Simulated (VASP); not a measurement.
**Gap of NiWO4, level by level**

Wanted: bands and gap of NiWO4 from one functional after another. The levels: LDA, PBEsol, r2SCAN, TB-mBJ, LAK, SCAN, HSE06, PBEsol + SOC and TB-mBJ + SOC. The start is a cell from a database of measured crystal structures.

Main program and level: VASP 6.6.1; LDA, spin-polarised from a ferromagnetic start; plane waves and PAW (Ni, W, O), in the first sound run; inputs show where later runs differ.

## 1. Starting point

Symmetry: P2/c, No. 13, monoclinic system. Conventional cell: a = 4.599 Å, b = 5.661 Å, c = 4.907 Å, α = 90.00°, β = 90.03°, γ = 90.00°. Nearest to Ni lie 6 O at 1.99 to 2.07 Å. Nearest to W lie 6 O at 1.80 to 2.11 Å. Nearest to O lie 2 W at 1.96 to 2.11 Å and 1 Ni at 1.99 Å. O has 1 W at 1.80 Å and 2 Ni at 2.06 to 2.07 Å nearest. Farther neighbours and most contacts between anions are not listed.

## 2. Bands with LDA, k 3×3×3

Levels along the symmetry lines show where the bands peak and cross; KPOINTS_OPT computes them in the converged potential. LDA, the lowest rung, knows the local density alone.

Input file INCAR:

```
SYSTEM = NiWO4
PREC = Accurate
ENCUT = 520
EDIFF = 1E-06
NELM = 100
ISMEAR = 0
SIGMA = 0.02
LREAL = .FALSE.
ALGO = Normal
GGA = CA
NBANDS = 76
ISPIN = 2
MAGMOM = 1 1 0 0 0 0 0 0 0 0 0 0
LASPH = .TRUE.
LMAXMIX = 4
LORBIT = 11
LWAVE = .FALSE.
LCHARG = .FALSE.
KPAR = 2
NCORE = 4
```

Input file POSCAR:

```
NiWO4
1.0
    4.5992000000      0.0000000000      0.0000000000
    0.0000000000      5.6606000000      0.0000000000
   -0.0025691944      0.0000000000      4.9067993274
Ni W O
2 2 8
Direct
    0.5000000000      0.6616000000      0.2500000000
    0.5000000000      0.3384000000      0.7500000000
    0.0000000000      0.1786000000      0.2500000000
    0.0000000000      0.8214000000      0.7500000000
    0.2241000000      0.1105000000      0.9204000000
    0.7759000000      0.1105000000      0.5796000000
    0.7759000000      0.8895000000      0.0796000000
    0.2241000000      0.8895000000      0.4204000000
    0.2644000000      0.3772000000      0.3953000000
    0.7356000000      0.3772000000      0.1047000000
    0.7356000000      0.6228000000      0.6047000000
    0.2644000000      0.6228000000      0.8953000000
```

Input file KPOINTS:

```
Automatic mesh
0
Gamma
3 3 3
0 0 0
```

Input file KPOINTS_OPT:

```
Line mode
12
Line-mode
Reciprocal
  0.00000000   0.00000000   0.00000000 GAMMA
  0.00000000   0.00000000   0.50000000 Y

  0.00000000   0.00000000   0.50000000 Y
 -0.49975475   0.00000000   0.50027917 H

 -0.49975475   0.00000000   0.50027917 H
 -0.50000000   0.00000000   0.50000000 C

 -0.50000000   0.00000000   0.50000000 C
 -0.50000000   0.50000000   0.50000000 E

 -0.50000000   0.50000000   0.50000000 E
 -0.50024525   0.50000000   0.49972083 M1

 -0.50024525   0.50000000   0.49972083 M1
 -0.50000000   0.50000000   0.00000000 A

 -0.50000000   0.50000000   0.00000000 A
 -0.50000000   0.00000000   0.00000000 X

 -0.50000000   0.00000000   0.00000000 X
 -0.50024525   0.00000000   0.49972083 H1

 -0.49975475   0.50000000   0.50027917 M
  0.00000000   0.50000000   0.50000000 D

  0.00000000   0.50000000   0.50000000 D
  0.00000000   0.50000000   0.00000000 Z

  0.00000000   0.00000000   0.50000000 Y
  0.00000000   0.50000000   0.50000000 D
```

Potentials, in the order of the species: Ni, W and O (PBE family, release 64).

Launch:

```bash
mpirun -np 8 vasp_std
```

The log of the run:

```text
[banner, memory and clock lines left out]
running    8 mpi-ranks, on    1 nodes
 distrk:  each k-point on    4 cores,    2 groups
 distr:  one band on    4 cores,    1 groups

 POSCAR found type information on POSCAR NiW O
 POSCAR found :  3 types and      12 ions
|                                                                             |
|               ----> ADVICE to this user running VASP <----                  |
|                                                                             |
|     You enforced a specific xc type in the INCAR file but a different       |
|     [... a line on the potential file left out ...]
|     I HOPE YOU KNOW WHAT YOU ARE DOING!                                     |
|                                                                             |

 LDA part: xc-table for (Slater(with rela. corr.)+CA(PZ))
 , standard interpolation
 POSCAR, INCAR and KPOINTS ok, starting setup
 FFT: planning ... GRIDC
 FFT: planning ... GRID_SOFT
 FFT: planning ... GRID
 WAVECAR not read
 entering main loop
       N       E                     dE             d eps       ncg     rms          rms(c)
DAV:   1     0.794036632540E+03    0.79404E+03   -0.34400E+04  3040   0.115E+03
DAV:   2    -0.157182415829E+02   -0.80975E+03   -0.71415E+03  3192   0.342E+02
DAV:   3    -0.124551658078E+03   -0.10883E+03   -0.10017E+03  3368   0.128E+02
DAV:   4    -0.128610848818E+03   -0.40592E+01   -0.40106E+01  3480   0.270E+01
DAV:   5    -0.128657149291E+03   -0.46300E-01   -0.46282E-01  3480   0.306E+00    0.809E+01
DAV:   6    -0.111602502012E+03    0.17055E+02   -0.53661E+01  4344   0.607E+01    0.383E+01
DAV:   7    -0.113057550210E+03   -0.14550E+01   -0.34382E+01  3888   0.116E+02    0.456E+01
DAV:   8    -0.109157599492E+03    0.39000E+01   -0.82947E+01  4268   0.472E+01    0.297E+01
DAV:   9    -0.107872624907E+03    0.12850E+01   -0.19930E+00  3696   0.962E+00    0.961E+00
DAV:  10    -0.107180169444E+03    0.69246E+00   -0.29689E-01  4284   0.794E+00    0.535E+00
DAV:  11    -0.107015002043E+03    0.16517E+00   -0.18158E-01  4468   0.518E+00    0.412E+00
DAV:  12    -0.107015901014E+03   -0.89897E-03   -0.66839E-02  4044   0.133E+00    0.322E+00
DAV:  13    -0.106972656131E+03    0.43245E-01   -0.20656E-02  4472   0.188E+00    0.142E+00
DAV:  14    -0.106972931150E+03   -0.27502E-03   -0.11973E-02  4248   0.130E+00    0.206E+00
DAV:  15    -0.106960533486E+03    0.12398E-01   -0.16654E-02  4376   0.210E+00    0.608E-01
DAV:  16    -0.106960966450E+03   -0.43296E-03   -0.76708E-03  4488   0.472E-01    0.631E-01
DAV:  17    -0.106961681409E+03   -0.71496E-03   -0.95218E-04  4080   0.211E-01    0.318E-01
DAV:  18    -0.106961786485E+03   -0.10508E-03   -0.21954E-04  4408   0.159E-01    0.147E-01
DAV:  19    -0.106961652329E+03    0.13416E-03   -0.13072E-04  4540   0.120E-01    0.123E-01
DAV:  20    -0.106961659118E+03   -0.67888E-05   -0.50377E-05  4496   0.565E-02    0.523E-02
DAV:  21    -0.106961662081E+03   -0.29629E-05   -0.74538E-06  3552   0.250E-02    0.345E-02
DAV:  22    -0.106961665115E+03   -0.30340E-05   -0.24075E-06  2276   0.133E-02    0.977E-03
DAV:  23    -0.106961665276E+03   -0.16112E-06   -0.29747E-07  1604   0.358E-03
   1 F= -.10696167E+03 E0= -.10696167E+03  d E =-.117960E-09  mag=     3.9998
 Start KPOINTS_OPT (optional k-point list driver)
k-point batch [1-10\132]
       N       E                     dE             ncg
DAV:   1     0.675259742081E+04    0.96369E+03     3040
DAV:   2    -0.818566333147E+03   -0.75712E+04     3112
DAV:   3    -0.186586721280E+04   -0.10473E+04     3380
DAV:   4    -0.190591285799E+04   -0.40046E+02     3496
DAV:   5    -0.190633270253E+04   -0.41984E+00     3752
DAV:   6    -0.190634258008E+04   -0.98775E-02     3616
DAV:   7    -0.190634303584E+04   -0.45576E-03     4280
DAV:   8    -0.190634303944E+04   -0.35976E-05     3004
DAV:   9    -0.190634303950E+04   -0.63695E-07     2216
[...]
k-point batch [131-132\132]
       N       E                     dE             ncg
DAV:   1     0.150843421254E+05   -0.27181E+04      608
DAV:   2     0.135831016254E+05   -0.15012E+04      632
DAV:   3     0.133758447167E+05   -0.20726E+03      684
DAV:   4     0.133676620234E+05   -0.81827E+01      704
DAV:   5     0.133675747176E+05   -0.87306E-01      736
DAV:   6     0.133675721010E+05   -0.26166E-02      752
DAV:   7     0.133675719969E+05   -0.10411E-03      872
DAV:   8     0.133675719960E+05   -0.90650E-06      632
```

The job ended after 1.7 min (8 MPI ranks of Intel Xeon 6975P-C (Granite Rapids), shared host; peak memory 2.1 GiB; 13 min of CPU time).

Lines that name or quote the potential files are left out of all logs, and their timing lines are given in words.

Parts of OUTCAR (step 2):

```text
ion  position               nearest neighbor table
   1  0.500  0.662  0.250-   7 1.99   8 1.99  11 2.06  12 2.06   9 2.07  10 2.07   2 3.06   2 3.06

  LATTYP: Found a simple monoclinic cell.
 ALAT       =     4.5992000000
 B/A-ratio  =     1.2307792660
 C/A-ratio  =     1.0668811967
 COS(beta)  =    -0.0005235988

 Subroutine GETGRP returns: Found  4 space group operations
 (whereof  2 operations were pure point group operations)

The static configuration has the point symmetry S_2 .
 The point group associated with its full space group is C_2h.

 Found     10 irreducible k-points:

   k-points           NKPTS =     10   k-points in BZ     NKDIM =     10   number of bands    NBANDS=     76

   dimension x,y,z NGX =    36 NGY =   42 NGZ =   36
   dimension x,y,z NGXF=    72 NGYF=   84 NGZF=   72

   ENCUT  =  520.0 eV  38.22 Ry    6.18 a.u.   8.55 10.52  9.12*2*pi/ulx,y,z

   NELECT =      80.0000    total number of electrons

 k-points in reciprocal lattice and weights: Automatic mesh
   0.00000000  0.00000000  0.00000000       0.037
   0.33333333  0.00000000  0.00000000       0.074
   0.00000000  0.33333333  0.00000000       0.074
   0.33333333  0.33333333  0.00000000       0.148
   0.00000000  0.00000000  0.33333333       0.074
   0.33333333  0.00000000  0.33333333       0.074
  -0.33333333  0.00000000  0.33333333       0.074
   0.00000000  0.33333333  0.33333333       0.148
   0.33333333  0.33333333  0.33333333       0.148
  -0.33333333  0.33333333  0.33333333       0.148

 average (electrostatic) potential at core
       1 -86.6938       2 -86.6938       3 -42.6959       4 -42.6959       5 -70.6539
       6 -70.6539       7 -70.6539       8 -70.6539       9 -71.1693      10 -71.1693
      11 -71.1693      12 -71.1693

 E-fermi :   4.0997

 spin component 1
 k-point     1 :       0.0000    0.0000    0.0000
  band No.  band energies     occupation
    ...
     38       2.9894      1.00000
     39       2.9904      1.00000
     40       3.0474      1.00000
     41       3.1640      1.00000
     42       3.9687      1.00000
     43       6.1724      0.00000
     44       6.3037      0.00000
     45       6.5877      0.00000
     46       6.6139      0.00000
     47       7.3128      0.00000
    ...

 k-point     2 :       0.3333    0.0000    0.0000
  band No.  band energies     occupation
    ...
     38       2.9719      1.00000
     39       3.2744      1.00000
     40       3.2820      1.00000
     41       3.6740      1.00000
     42       3.7461      1.00000
     43       6.2003      0.00000
     44       6.3203      0.00000
     45       6.3797      0.00000
     46       6.6022      0.00000
     47       7.0175      0.00000
    ...

 k-point     3 :       0.0000    0.3333    0.0000
  band No.  band energies     occupation
    ...
     38       2.8926      1.00000
     39       3.2101      1.00000
     40       3.3663      1.00000
     41       3.4853      1.00000
     42       4.0200      1.00000
     43       5.9438      0.00000
     44       6.3600      0.00000
     45       6.5297      0.00000
     46       6.8684      0.00000
     47       7.1322      0.00000
    ...

 k-point     4 :       0.3333    0.3333    0.0000
  band No.  band energies     occupation
    ...
     38       3.0923      1.00000
     39       3.1795      1.00000
     40       3.3470      1.00000
     41       3.4690      1.00000
     42       3.6681      1.00000
     43       6.0948      0.00000
     44       6.3860      0.00000
     45       6.4451      0.00000
     46       6.8442      0.00000
     47       7.0655      0.00000
    ...

 k-point     5 :       0.0000    0.0000    0.3333
  band No.  band energies     occupation
    ...
     38       2.8637      1.00000
     39       3.1320      1.00000
     40       3.1796      1.00000
     41       3.6902      1.00000
     42       3.9613      1.00000
     43       6.1158      0.00000
     44       6.3364      0.00000
     45       6.4822      0.00000
     46       6.5194      0.00000
     47       6.8656      0.00000
    ...

 k-point     6 :       0.3333    0.0000    0.3333
  band No.  band energies     occupation
    ...
     38       2.9442      1.00000
     39       3.2287      1.00000
     40       3.4896      1.00000
     41       3.6989      1.00000
     42       3.8622      1.00000
     43       6.1414      0.00000
     44       6.2571      0.00000
     45       6.4996      0.00000
     46       6.6790      0.00000
     47       7.0546      0.00000
    ...

  Total       -7.4629112     -6.2216650     -8.2521252      0.0000000      0.0000000      3.0019594
  in kB      -93.5999891    -78.0322525   -103.4983277      0.0000000      0.0000000     37.6506377
  external PRESSURE =     -91.7101898 kB  Pullay stress =       0.0000000 kB

  energy-cutoff  :      520.00
  volume of cell :      127.74
      direct lattice vectors                 reciprocal lattice vectors
     4.599200000  0.000000000  0.000000000     0.217429118  0.000000000  0.000113846
     0.000000000  5.660600000  0.000000000     0.000000000  0.176659718  0.000000000
    -0.002569194  0.000000000  4.906799327     0.000000000  0.000000000  0.203798838

 POSITION                                       TOTAL-FORCE (eV/Angst)
 -----------------------------------------------------------------------------------
      2.29896      3.74505      1.22670         0.000000     -0.447503     -0.000000
      2.29767      1.91555      3.68010         0.000000      0.447503     -0.000000
     -0.00064      1.01098      1.22670         0.000000     -1.071922     -0.000000
     -0.00193      4.64962      3.68010         0.000000      1.071922     -0.000000
      1.02832      0.62550      4.51622        -0.506501      0.074047      0.550300
      3.56703      0.62550      2.84398         0.506501      0.074047     -0.550300
      3.56831      5.03510      0.39058         0.506501     -0.074047     -0.550300
      1.02960      5.03510      2.06282        -0.506501     -0.074047      0.550300
      1.21501      2.13518      1.93966         0.437110      0.475611      0.530764
      3.38290      2.13518      0.51374        -0.437110      0.475611     -0.530764
      3.38162      3.52542      2.96714        -0.437110     -0.475611     -0.530764
      1.21373      3.52542      4.39306         0.437110     -0.475611      0.530764
 -----------------------------------------------------------------------------------
    total drift:                                0.000000      0.000000     -0.000000

  FREE ENERGIE OF THE ION-ELECTRON SYSTEM (eV)
  ---------------------------------------------------
  free  energy   TOTEN  =      -106.9616652759 eV

  energy  without entropy=     -106.9616652758  energy(sigma->0) =     -106.96166528

 total charge
# of ion       s       p       d       tot
------------------------------------------
    1        0.338   0.438   8.198   8.974
    2        0.338   0.438   8.198   8.974
    3        0.701   1.028   4.256   5.985
    4        0.701   1.028   4.256   5.985
    5        1.551   3.451   0.000   5.002
    6        1.551   3.451   0.000   5.002
    7        1.551   3.451   0.000   5.002
    8        1.551   3.451   0.000   5.002
    9        1.560   3.434   0.000   4.994
   10        1.560   3.434   0.000   4.994
   11        1.560   3.434   0.000   4.994
   12        1.560   3.434   0.000   4.994
--------------------------------------------------
tot         14.521  30.472  24.907  69.900

 magnetization (x)
# of ion       s       p       d       tot
------------------------------------------
    1        0.002   0.004   1.478   1.484
    2        0.002   0.004   1.478   1.484
    3        0.005   0.010   0.072   0.087
    4        0.005   0.010   0.072   0.087
    5        0.007   0.071   0.000   0.078
    6        0.007   0.071   0.000   0.078
    7        0.007   0.071   0.000   0.078
    8        0.007   0.071   0.000   0.078
    9        0.011   0.098   0.000   0.109
   10        0.011   0.098   0.000   0.109
   11        0.011   0.098   0.000   0.109
   12        0.011   0.098   0.000   0.109
--------------------------------------------------
tot          0.086   0.704   3.100   3.889

[... 6 further parts left out ...]
```

The magnetic state follows from one typed start and may not be the lowest. Experiment finds antiferromagnetic order in this phase (below 62 K, arxiv:1705.11137), so this ferromagnetic run describes another state. Spin-orbit coupling is off here; with elements this heavy it splits and shifts levels by tenths of an eV or more. Direct gaps are counted within one spin. The PAW data sets were made with PBE, though LDA sets exist; this is a small mismatch. At this level the cell is under a tension of 9.2 GPa, so at these settings it is away from equilibrium. The data set W keeps the semicore shell frozen, which is cheaper and a little less accurate.

This step gave:

```
electronic steps                                  : 23
electrons                                         : 80
bands                                             : 76
irreducible k points                              : 10
symmetry operations                               : 4
free energy (TOTEN)                               : -106.9617 eV
Fermi energy                                      : 4.100 eV
pressure                                          : -9.171 GPa
moment of the cell, from the last line of the log : 4.000 μB
metallic                                          : no
least gap on mesh and path                        : 0.09780 eV
least direct gap on mesh and path                 : 0.3424 eV
valence top at k                                  : -0.5, 0.5, 0
conduction bottom at k                            : 0, 0, 0
```

Spin up. The electronic bands at the labelled points (eV, zero at the valence-band top; v1 is the highest filled band, c1 the lowest empty one):

| point | v4 | v3 | v2 | v1 | c1 | c2 | c3 | c4 |
| --- | --- | --- | --- | --- | --- | --- | --- | --- |
| Γ | -1.09 | -1.03 | -0.92 | -0.11 | 2.09 | 2.22 | 2.51 | 2.53 |
| 0.45 of the way | -1.07 | -0.91 | -0.57 | -0.11 | 2.08 | 2.26 | 2.41 | 2.46 |
| Y | -0.87 | -0.87 | -0.20 | -0.20 | 2.09 | 2.09 | 2.41 | 2.41 |
| 0.45 of the way | -0.97 | -0.68 | -0.48 | -0.11 | 1.96 | 2.23 | 2.35 | 2.65 |
| H | -0.62 | -0.62 | -0.34 | -0.34 | 2.20 | 2.20 | 2.51 | 2.52 |
| 0.45 of the way | -0.62 | -0.62 | -0.34 | -0.34 | 2.20 | 2.20 | 2.51 | 2.52 |
| C | -0.62 | -0.62 | -0.34 | -0.34 | 2.20 | 2.20 | 2.52 | 2.52 |
| 0.45 of the way | -0.76 | -0.76 | -0.44 | -0.44 | 2.18 | 2.18 | 2.59 | 2.59 |
| E | -0.88 | -0.88 | -0.68 | -0.68 | 2.15 | 2.15 | 2.72 | 2.72 |
| 0.47 of the way | -0.89 | -0.88 | -0.68 | -0.68 | 2.15 | 2.15 | 2.72 | 2.72 |
| M1 | -0.89 | -0.88 | -0.68 | -0.68 | 2.15 | 2.15 | 2.72 | 2.72 |
| 0.45 of the way | -0.93 | -0.84 | -0.69 | -0.56 | 1.92 | 2.45 | 2.63 | 2.65 |
| A | -0.93 | -0.73 | -0.71 | -0.68 | 2.19 | 2.20 | 2.45 | 2.84 |
| 0.55 of the way | -0.80 | -0.74 | -0.59 | -0.49 | 2.17 | 2.18 | 2.36 | 2.69 |
| X | -0.74 | -0.72 | -0.55 | -0.16 | 2.13 | 2.18 | 2.29 | 2.64 |
| 0.45 of the way | -0.74 | -0.64 | -0.55 | -0.14 | 2.08 | 2.33 | 2.34 | 2.52 |
| H1 | -0.62 | -0.62 | -0.34 | -0.34 | 2.20 | 2.20 | 2.51 | 2.52 |
| jump to M | -0.89 | -0.88 | -0.68 | -0.68 | 2.15 | 2.15 | 2.72 | 2.72 |
| 0.55 of the way | -0.92 | -0.66 | -0.26 | -0.19 | 2.00 | 2.12 | 2.48 | 2.60 |
| D | -0.38 | -0.38 | -0.34 | -0.34 | 2.05 | 2.05 | 2.54 | 2.54 |
| 0.45 of the way | -0.64 | -0.49 | -0.39 | -0.18 | 1.89 | 2.40 | 2.43 | 2.57 |
| Z | -0.80 | -0.64 | -0.53 | -0.05 | 1.74 | 2.42 | 2.63 | 2.66 |
| jump to Y | -0.87 | -0.87 | -0.20 | -0.20 | 2.09 | 2.09 | 2.41 | 2.41 |
| 0.45 of the way | -0.86 | -0.86 | -0.14 | -0.14 | 2.09 | 2.09 | 2.47 | 2.47 |
| D | -0.38 | -0.38 | -0.34 | -0.34 | 2.05 | 2.05 | 2.54 | 2.54 |

Of the projections kept (Ni, W, O), the largest for each band there; the rest of the weight can lie on other orbitals:

| point | v4 | v3 | v2 | v1 | c1 | c2 | c3 | c4 |
| --- | --- | --- | --- | --- | --- | --- | --- | --- |
| Γ | Ni 0.66 | Ni 0.61 | Ni 0.73 | Ni 0.58 | W 0.71 | W 0.71 | W 0.67 | W 0.61 |
| Y | Ni 0.61 | Ni 0.61 | Ni 0.54 | Ni 0.54 | W 0.63 | W 0.63 | W 0.67 | W 0.67 |
| H | Ni 0.55 | Ni 0.55 | Ni 0.57 | Ni 0.57 | W 0.68 | W 0.68 | W 0.64 | W 0.64 |
| C | Ni 0.55 | Ni 0.55 | Ni 0.57 | Ni 0.57 | W 0.68 | W 0.68 | W 0.64 | W 0.64 |
| E | Ni 0.64 | Ni 0.64 | Ni 0.54 | Ni 0.54 | W 0.76 | W 0.76 | W 0.57 | W 0.57 |
| M1 | Ni 0.64 | Ni 0.64 | Ni 0.54 | Ni 0.54 | W 0.76 | W 0.76 | W 0.57 | W 0.57 |

(Part 1 of 7 ends here.)

[Lines on the potential files, build, host, timing and source positions are cut from VASP's logs without a mark.]

[Logs are printed without paths, hosts, clocks, repeated set-up lines and the standing remarks that a program may print on its own settings, such as how far it seeks lower states.]

[Hosts, paths, dates, database ids (printed as entryN), source tags and the programs' standing remarks are cut or masked in the printed files.]

[A measured line is paired with the nearest computed mode of its activity, which favours agreement.]

[In band tables of VASP the shares of atoms and orbitals are scaled to a sum of 1 inside the atoms' spheres.]
